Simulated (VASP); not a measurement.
# LiPb (Pm-3m) in VASP: a series of runs

One crystal, LiPb, is run at these levels: LDA; tasks: single point.

All numbers are computed with VASP 6.6.1; they aren't measurements. Logs are shortened: lines on timing, memory, paths and dates and some standing lists are left out, and cuts for length are marked.

### Step 1. The undisturbed crystal

It takes space group Pm-3m (No. 221, cubic). The conventional cell has a = 3.522 Å, b = 3.522 Å, c = 3.522 Å, α = 90.00°, β = 90.00°, γ = 90.00°. Around Li (site symmetry m-3m) lie 8 Pb at 3.05 Å. Pb (site symmetry m-3m) has 8 Li at 3.05 Å as nearest neighbours.

### Step 2. Single point, LDA (volume scaled by 0.96)

INCAR

```
SYSTEM = LiPb
PREC = Accurate ; ENCUT = 520
EDIFF = 1E-6 ; ISMEAR = -1
SIGMA = 0.03 ; LREAL = .False.
LASPH = .True. ; NELM = 100
ALGO = Normal ; ISIF = 2
LWAVE = .False. ; LCHARG = .True.
GGA = CA ; LELF = .True.
LVHAR = .True. ; NBANDS = 16
```

KPOINTS

```
regular mesh
0
Gamma
  10 10 10
  0 0 0
```

POSCAR

```
LiPb
1.0
    3.4743995703      0.0000000000      0.0000000000
    0.0000000000      3.4743995703      0.0000000000
    0.0000000000      0.0000000000      3.4743995703
Li Pb
1 1
Direct
    0.5000000000      0.5000000000      0.5000000000
    0.0000000000      0.0000000000      0.0000000000
```

Potentials or basis: VASP PAW LDA potentials, release 64 (Li_sv, Pb_d).

Run with:

```console
cat potpaw_LDA.64/Li_sv/POTCAR potpaw_LDA.64/Pb_d/POTCAR > POTCAR
mpirun -np 1 vasp_std > vasp.out
```

OUTCAR:

```text
SYSTEM = LiPb
   PREC = Accurate
   ENCUT = 520
   EDIFF = 1E-6
   ISMEAR = -1
   LREAL = .False.
   LASPH = .True.
   NELM = 100
   ISIF = 2
   GGA = CA

 ion  position               nearest neighbor table
   1  0.500  0.500  0.500-   2 3.01   2 3.01   2 3.01   2 3.01   2 3.01   2 3.01   2 3.01   2 3.01

   2  0.000  0.000  0.000-   1 3.01   1 3.01   1 3.01   1 3.01   1 3.01   1 3.01   1 3.01   1 3.01

  LATTYP: Found a simple cubic cell.
 ALAT       =     3.4743995703

  Lattice vectors:

 A1 = (   3.4743995703,   0.0000000000,   0.0000000000)
 A2 = (   0.0000000000,   3.4743995703,   0.0000000000)
 A3 = (   0.0000000000,   0.0000000000,   3.4743995703)

Analysis of symmetry for initial positions (statically):
=====================================================================
 Subroutine PRICEL returns:
 Original cell was already a primitive cell.

 Routine SETGRP: Setting up the symmetry group for a
 simple cubic supercell.

 Subroutine GETGRP returns: Found 48 space group operations
 (whereof 48 operations were pure point group operations)
 out of a pool of 48 trial point group operations.

The static configuration has the point symmetry O_h .

Analysis of symmetry for dynamics (positions and initial velocities):
=====================================================================
 Subroutine PRICEL returns:
 Original cell was already a primitive cell.

 Routine SETGRP: Setting up the symmetry group for a
 simple cubic supercell.

 Subroutine GETGRP returns: Found 48 space group operations
 (whereof 48 operations were pure point group operations)
 out of a pool of 48 trial point group operations.

The dynamic configuration has the point symmetry O_h .

 Subroutine INISYM returns: Found 48 space group operations
 (whereof 48 operations are pure point group operations),
 and found     1 'primitive' translations

----------------------------------------------------------------------------------------

                                     Primitive cell

  volume of cell :      41.9410

  direct lattice vectors                    reciprocal lattice vectors
     3.474399570  0.000000000  0.000000000     0.287819515  0.000000000  0.000000000
     0.000000000  3.474399570  0.000000000     0.000000000  0.287819515  0.000000000
     0.000000000  0.000000000  3.474399570     0.000000000  0.000000000  0.287819515

  length of vectors
     3.474399570  3.474399570  3.474399570     0.287819515  0.287819515  0.287819515

  position of ions in fractional coordinates (direct lattice)
     0.500000000  0.500000000  0.500000000
     0.000000000  0.000000000  0.000000000

  ion indices of the primitive-cell ions
   primitive index   ion index
                 1           1
                 2           2

----------------------------------------------------------------------------------------

 KPOINTS: regular mesh

Automatic generation of k-mesh.
 Grid dimensions read from file:
 generate k-points for:   10   10   10

 Generating k-lattice:

  Cartesian coordinates                     Fractional coordinates (reciprocal lattice)
     0.028781952  0.000000000  0.000000000     0.100000000  0.000000000  0.000000000
     0.000000000  0.028781952  0.000000000     0.000000000  0.100000000  0.000000000
     0.000000000  0.000000000  0.028781952     0.000000000  0.000000000  0.100000000

  Length of vectors
     0.028781952  0.028781952  0.028781952

  Shift w.r.t. Gamma in fractional coordinates (k-lattice)
     0.000000000  0.000000000  0.000000000

 Subroutine IBZKPT returns following result:
 ===========================================

 Found     56 irreducible k-points:

 Following reciprocal coordinates:
            Coordinates               Weight
  0.000000  0.000000  0.000000      1.000000
  0.100000  0.000000  0.000000      6.000000
  0.200000  0.000000  0.000000      6.000000
  0.300000  0.000000  0.000000      6.000000
  0.400000  0.000000  0.000000      6.000000
  0.500000  0.000000  0.000000      3.000000
[... 16 lines left out ...]
  0.200000  0.100000  0.100000     24.000000
  0.300000  0.100000  0.100000     24.000000
 [... further k-points ...]
   k-points           NKPTS =     56   k-points in BZ     NKDIM =     56   number of bands    NBANDS=     16
   number of dos      NEDOS =    301   number of ions     NIONS =      2
   total plane-waves  NPLWV =  21952
   dimension x,y,z NGX =    28 NGY =   28 NGZ =   28
   dimension x,y,z NGXF=    56 NGYF=   56 NGZF=   56
   ions per type =               1   1
   NGX,Y,Z   is equivalent  to a cutoff of  13.40, 13.40, 13.40 a.u.
   NGXF,Y,Z  is equivalent  to a cutoff of  26.80, 26.80, 26.80 a.u.
 SYSTEM =  LiPb
   PREC   = accura    normal or accurate (medium, high low for compatibility)
   ISTART =      0    job   : 0-new  1-cont  2-samecut
   ICHARG =      2    charge: 1-file 2-atom 10-const
   ISPIN  =      1    spin polarized calculation?
   LNONCOLLINEAR =      F non collinear calculations
   LSORBIT =      F    spin-orbit coupling
   LASPH  =      T    aspherical Exc in radial PAW
   ENCUT  =  520.0 eV  38.22 Ry    6.18 a.u.   6.46  6.46  6.46*2*pi/ulx,y,z
   NELM   =    100;   NELMIN=  2; NELMDL= -5     # of ELM steps
   EDIFF  = 0.1E-05   stopping-criterion for ELM
   LREAL  =      F    real-space projection
   EDIFFG = 0.1E-04   stopping-criterion for IOM
   NSW    =      0    number of steps for IOM
   IBRION =     -1    ionic relax: 0-MD 1-quasi-New 2-CG
   NFREE  =      0    steps in history (QN), initial steepest desc. (CG)
   ISIF   =      2    stress and relaxation
   ISYM   =      2    0-nonsym 1-usesym 2-fastsym
   POTIM  = 0.5000    time-step for ionic-motion
   TEBEG  =    0.0;   TEEND  =   0.0 temperature during run
   PSTRESS=    0.0 pullay stress
   NELECT =      17.0000    total number of electrons
   NUPDOWN=      -1.0000    fix difference up-down
   EMIN   =  10.00;   EMAX   =-10.00  energy-range for DOS
   EFERMI =   0.00;   METHOD = LEGACY
   ISMEAR =    -1;   SIGMA  =   0.03  broadening in eV -4-tet -1-fermi 0-gaus
   EFERMI_NEDOS =   21; number of points for ismear=-14 and -15
   IALGO  =     38    algorithm
   IMIX   =      4    mixing-type and parameters
     AMIX     =   0.40;   BMIX     =  1.00
     AMIX_MAG =   1.60;   BMIX_MAG =  1.00
  volume/ion in A,a.u.               =      20.97       141.52
  Fermi-wavevector in a.u.,A,eV,Ry     =   1.211559  2.289515 19.971668  1.467876
  Thomas-Fermi vector in A             =   2.347071
   LORBIT       =      0    0 simple, 1 ext, 2 COOP (PROOUT), +10 PAW based schemes
   GGA     = CA    functional components
   LHFCALC =     F    Hartree Fock is set to
   AEXX    =    0.0000 exact exchange contribution
   IVDW    =     0    specifies the selected vdW correction
   LEPSILON=     F    determine dielectric tensor
   LRPA    =     F    only Hartree local field effects (RPA)
 non-spin polarized calculation
  energy-cutoff  :      520.00
  volume of cell :       41.94
 maximum number of plane-waves:      1145
 NGX is ok and might be reduce to    28
   NGX = 13   NGY = 13   NGZ = 13

 number of electron      17.0000007 magnetization

 Free energy of the ion-electron system (eV)
  ---------------------------------------------------
  ext. energy  EPLUGINS =         0.00000000
  ---------------------------------------------------
  free energy    TOTEN  =        -6.97149899 eV

  energy without entropy =       -6.97003390  energy(sigma->0) =       -6.97076645

 E-fermi :   5.8668     XC(G=0):  -9.9280

 val. band max:        5.8644805092   @ k =   0.5000   0.3000   0.3000
 cond. band min:       5.8718565012   @ k =   0.2000   0.2000   0.0000
 fundamental gap:      0.0073759920
 Fermi energy:         5.8668383786

 k-point     1 :       0.0000    0.0000    0.0000
  band No.  band energies     occupation
      1     -39.8259      2.00000
      2     -11.0399      2.00000
      3     -11.0399      2.00000
      4     -10.7457      2.00000
      5     -10.7457      2.00000
      6     -10.7457      2.00000
[... 8 lines left out ...]
     15      19.0118      0.00000
     16      19.0118      0.00000

 k-point     2 :       0.1000    0.0000    0.0000
  band No.  band energies     occupation
      1     -39.8257      2.00000
      2     -11.0382      2.00000
      3     -11.0153      2.00000
      4     -10.7546      2.00000
      5     -10.7546      2.00000
      6     -10.7449      2.00000
[... 8 lines left out ...]
     15      18.4107      0.00000
     16      18.6099      0.00000

 k-point     3 :       0.2000    0.0000    0.0000
  band No.  band energies     occupation
      1     -39.8252      2.00000
      2     -11.0337      2.00000
      3     -10.9515      2.00000
      4     -10.7780      2.00000
      5     -10.7780      2.00000
      6     -10.7429      2.00000
[... 8 lines left out ...]
     15      16.9614      0.00000
     16      17.9365      0.00000

 k-point     4 :       0.3000    0.0000    0.0000
  band No.  band energies     occupation
      1     -39.8247      2.00000
      2     -11.0282      2.00000
      3     -10.8735      2.00000
      4     -10.8067      2.00000
      5     -10.8067      2.00000
      6     -10.7404      2.00000
[... 8 lines left out ...]
     15      16.4615      0.00000
     16      17.3596      0.00000
[... 324 lines left out ...]
 k-point    22 :       0.1000    0.1000    0.1000
  band No.  band energies     occupation
      1     -39.8253      2.00000
      2     -11.0002      2.00000
      3     -11.0002      2.00000
      4     -10.7640      2.00000
      5     -10.7625      2.00000
      6     -10.7625      2.00000
[... 8 lines left out ...]
     15      17.3958      0.00000
     16      17.3958      0.00000

 k-point    23 :       0.2000    0.1000    0.1000
  band No.  band energies     occupation
      1     -39.8249      2.00000
      2     -10.9959      2.00000
      3     -10.9350      2.00000
      4     -10.7874      2.00000
      5     -10.7866      2.00000
      6     -10.7607      2.00000
[... 8 lines left out ...]
     15      16.4872      0.00000
     16      17.2244      0.00000

 k-point    24 :       0.3000    0.1000    0.1000
  band No.  band energies     occupation
      1     -39.8244      2.00000
      2     -10.9906      2.00000
      3     -10.8552      2.00000
      4     -10.8165      2.00000
      5     -10.8162      2.00000
      6     -10.7579      2.00000
[... 8 lines left out ...]
     15      16.8399      0.00000
     16      18.9329      0.00000

 [... further k-points ...]
[... 5 lines left out ...]
  --------------------------------------------------------------------------------------
  -------------------------------------------------------------------------------------
  Total       -0.1370853     -0.1370853     -0.1370853      0.0000000      0.0000000     -0.0000000
  in kB       -5.2367533     -5.2367533     -5.2367533      0.0000000      0.0000000     -0.0000000
  external PRESSURE =      -5.2367533 kB  Pullay stress =       0.0000000 kB

 VOLUME and BASIS-vectors are now :
 -----------------------------------------------------------------------------
  energy-cutoff  :      520.00
  volume of cell :       41.94
      direct lattice vectors                 reciprocal lattice vectors
     3.474399570  0.000000000  0.000000000     0.287819515  0.000000000  0.000000000
     0.000000000  3.474399570  0.000000000     0.000000000  0.287819515  0.000000000
     0.000000000  0.000000000  3.474399570     0.000000000  0.000000000  0.287819515

 POSITION                                       TOTAL-FORCE (eV/Angst)
 -----------------------------------------------------------------------------------
      1.73720      1.73720      1.73720         0.000000      0.000000      0.000000
      0.00000      0.00000      0.00000         0.000000      0.000000      0.000000
 -----------------------------------------------------------------------------------
    total drift:                                0.000000      0.000000      0.000000

  FREE ENERGIE OF THE ION-ELECTRON SYSTEM (eV)
  ---------------------------------------------------
  free  energy   TOTEN  =        -6.9714989894 eV

  energy  without entropy=       -6.9700339037  energy(sigma->0) =       -6.97076645
```

Run time: 15 s. Hardware: 1 thread of AMD EPYC 9R45 (Zen 5), shared host; peak memory 0.13 GiB.

Results:

* Free energy: -6.9715 eV
* Band gap on the k mesh: none (metal or under the smearing width)

Caveat: the cutoff is under 1.25 times the usual one of these potentials, so pressure, stress and relaxed cells hold a basis-set (Pulay) error. The run has no spin-orbit coupling, so splittings on Pb are missing.

### Step 3. Single point, LDA (volume scaled by 0.98)

INCAR

```
SYSTEM = LiPb
ALGO     = Normal         ! electronic algorithm
EDIFF    = 1E-6           ! SCF threshold, eV
ENCUT    = 520            ! plane-wave cutoff, eV
GGA      = CA             ! functional
ISIF     = 2              ! what is computed and relaxed
ISMEAR   = -1             ! smearing method
LASPH    = .True.         ! aspherical terms in the spheres
LCHARG   = .True.         ! write CHGCAR
LELF     = .True.         ! ELF
LREAL    = .False.        ! projectors in reciprocal space
LVHAR    = .True.       
LWAVE    = .False.        ! write WAVECAR
NBANDS   = 16             ! bands
NELM     = 80             ! most SCF steps
PREC     = Accurate       ! precision mode
SIGMA    = 0.03           ! smearing width, eV
```

KPOINTS

```
k-points
0
Gamma
  10 10 10
  0 0 0
```

POSCAR

```
LiPb
1.0
    3.4983617039      0.0000000000      0.0000000000
    0.0000000000      3.4983617039      0.0000000000
    0.0000000000      0.0000000000      3.4983617039
Li Pb
1 1
Direct
    0.5000000000      0.5000000000      0.5000000000
    0.0000000000      0.0000000000      0.0000000000
```

Potentials or basis: VASP PAW LDA potentials, release 64 (Li_sv, Pb_d).

Run with:

```console
cat potpaw_LDA.64/Li_sv/POTCAR potpaw_LDA.64/Pb_d/POTCAR > POTCAR
mpirun -np 1 vasp_std > vasp.out
```

OUTCAR:

```text
SYSTEM = LiPb
   EDIFF = 1E-6
   ENCUT = 520
   GGA = CA
   ISIF = 2
   ISMEAR = -1
   LASPH = .True.
   LREAL = .False.
   NELM = 80
   PREC = Accurate

 ion  position               nearest neighbor table
   1  0.500  0.500  0.500-   2 3.03   2 3.03   2 3.03   2 3.03   2 3.03   2 3.03   2 3.03   2 3.03

   2  0.000  0.000  0.000-   1 3.03   1 3.03   1 3.03   1 3.03   1 3.03   1 3.03   1 3.03   1 3.03

  LATTYP: Found a simple cubic cell.
 ALAT       =     3.4983617039

  Lattice vectors:

[... 627 lines left out ...]
      3     -11.0347      2.00000
      4     -10.9999      2.00000
      5     -10.9996      2.00000
      6     -10.9451      2.00000
[... 8 lines left out ...]
     15      16.5063      0.00000
     16      18.5910      0.00000

 [... further k-points ...]
[... 5 lines left out ...]
  --------------------------------------------------------------------------------------
  -------------------------------------------------------------------------------------
  Total       -0.3466256     -0.3466256     -0.3466256      0.0000000      0.0000000      0.0000000
  in kB      -12.9711069    -12.9711069    -12.9711069      0.0000000      0.0000000      0.0000000
  external PRESSURE =     -12.9711069 kB  Pullay stress =       0.0000000 kB

 VOLUME and BASIS-vectors are now :
 -----------------------------------------------------------------------------
  energy-cutoff  :      520.00
  volume of cell :       42.81
      direct lattice vectors                 reciprocal lattice vectors
     3.498361704  0.000000000  0.000000000     0.285848087  0.000000000  0.000000000
     0.000000000  3.498361704  0.000000000     0.000000000  0.285848087  0.000000000
     0.000000000  0.000000000  3.498361704     0.000000000  0.000000000  0.285848087

 POSITION                                       TOTAL-FORCE (eV/Angst)
 -----------------------------------------------------------------------------------
      1.74918      1.74918      1.74918         0.000000      0.000000      0.000000
      0.00000      0.00000      0.00000         0.000000      0.000000      0.000000
 -----------------------------------------------------------------------------------
    total drift:                                0.000000      0.000000      0.000000

  FREE ENERGIE OF THE ION-ELECTRON SYSTEM (eV)
  ---------------------------------------------------
  free  energy   TOTEN  =        -6.9666213633 eV

  energy  without entropy=       -6.9650798698  energy(sigma->0) =       -6.96585062
```

stdout:

```text
POSCAR found type information on POSCAR LiPb
 POSCAR found :  2 types and       2 ions
 scaLAPACK will be used
 LDA part: xc-table for (Slater(with rela. corr.)+CA(PZ))
 , standard interpolation
 POSCAR, INCAR and KPOINTS ok, starting setup
 FFT: planning ... GRIDC
 FFT: planning ... GRID_SOFT
 FFT: planning ... GRID
 WAVECAR not read
 entering main loop
```

Run time: 15 s. Hardware: 1 thread of AMD EPYC 9R45 (Zen 5), shared host; peak memory 0.13 GiB.

Results:

```yaml
Free_energy: -6.9666 eV
Band_gap_on_the_k_mesh: none (metal or under the smearing width)
```

Levels at points of the mesh, in eV from the Fermi level:
| k point | band 4 | band 5 | band 6 | band 7 | band 8 | band 9 | band 10 | band 11 | band 12 | band 13 |
| --- | --- | --- | --- | --- | --- | --- | --- | --- | --- | --- |
| (0.00, 0.00, 0.00) | -16.59 | -16.59 | -16.59 | -10.66 | 2.29 | 2.29 | 2.29 | 5.83 | 6.65 | 6.65 |
| (0.50, 0.00, 0.00) | -16.67 | -16.62 | -16.58 | -9.09 | -4.05 | 4.72 | 4.72 | 6.17 | 7.38 | 7.38 |
| (0.50, 0.50, 0.00) | -16.66 | -16.66 | -16.45 | -7.31 | -2.85 | -2.85 | 2.41 | 6.65 | 8.41 | 9.06 |
| (0.50, 0.50, 0.50) | -16.78 | -16.45 | -16.45 | -5.66 | -0.62 | -0.62 | -0.62 | 2.56 | 2.56 | 2.56 |

Caveat: the cutoff is under 1.25 times the usual one of these potentials, so pressure, stress and relaxed cells hold a basis-set (Pulay) error.

### Step 4. Single point, LDA (volume scaled by 0.99)

INCAR

```
PREC = Accurate
ENCUT = 520
EDIFF = 1E-6
ISMEAR = -1
SIGMA = 0.03
LREAL = False
LASPH = True
NELM = 60
ALGO = Normal
ISIF = 2
LWAVE = False
LCHARG = False
GGA = CA
NBANDS = 16
```

KPOINTS

```
Automatic mesh
0
Gamma
  10 10 10
```

POSCAR

```
LiPb
1.0
    3.5102206478      0.0000000000      0.0000000000
    0.0000000000      3.5102206478      0.0000000000
    0.0000000000      0.0000000000      3.5102206478
Li Pb
1 1
Direct
    0.5000000000      0.5000000000      0.5000000000
    0.0000000000      0.0000000000      0.0000000000
```

Run with:

```console
cat potpaw_LDA.64/Li_sv/POTCAR potpaw_LDA.64/Pb_d/POTCAR > POTCAR
mpirun -np 1 vasp_std > vasp.out
```

It took 14 s on 1 thread of AMD EPYC 9R45 (Zen 5), shared host; peak memory 0.13 GiB.

It converged, with:

- Free energy: -6.9627 eV
- Band gap on the k mesh: none (metal or under the smearing width)

Levels at points of the mesh, in eV from the Fermi level:
| k point | band 5 | band 6 | band 7 | band 8 | band 9 | band 10 | band 11 | band 12 | band 13 | band 14 |
| --- | --- | --- | --- | --- | --- | --- | --- | --- | --- | --- |
| (0.00, 0.00, 0.00) | -16.57 | -16.57 | -10.60 | 2.29 | 2.29 | 2.29 | 5.75 | 6.63 | 6.63 | 12.85 |
| (0.50, 0.00, 0.00) | -16.61 | -16.57 | -9.05 | -4.00 | 4.68 | 4.68 | 6.12 | 7.36 | 7.36 | 8.35 |
| (0.50, 0.50, 0.00) | -16.65 | -16.44 | -7.30 | -2.81 | -2.81 | 2.40 | 6.58 | 8.39 | 9.03 | 9.03 |
| (0.50, 0.50, 0.50) | -16.44 | -16.44 | -5.69 | -0.60 | -0.60 | -0.60 | 2.56 | 2.56 | 2.56 | 6.36 |

Caveat: the cutoff is under 1.25 times the usual one of these potentials, so pressure, stress and relaxed cells hold a basis-set (Pulay) error. The run has no spin-orbit coupling, so splittings on Pb are missing.

### Step 5. The runs side by side

```csv
cell,gap on the mesh (eV)
volume scaled by 0.96,none
volume scaled by 0.98,none
volume scaled by 0.99,none
```

Alike in all rows: task single point; level LDA; potentials or basis VASP PAW LDA potentials, release 64 (Li_sv, Pb_d); no spin polarisation; k mesh 10 × 10 × 10; cutoff (eV) 520; smearing fermi-dirac 0.03 eV.

Caveats: the cutoff is under 1.25 times the usual one of these potentials, so pressure, stress and relaxed cells hold a basis-set (Pulay) error.

Absolute energies hang on the potentials; compare differences alone.
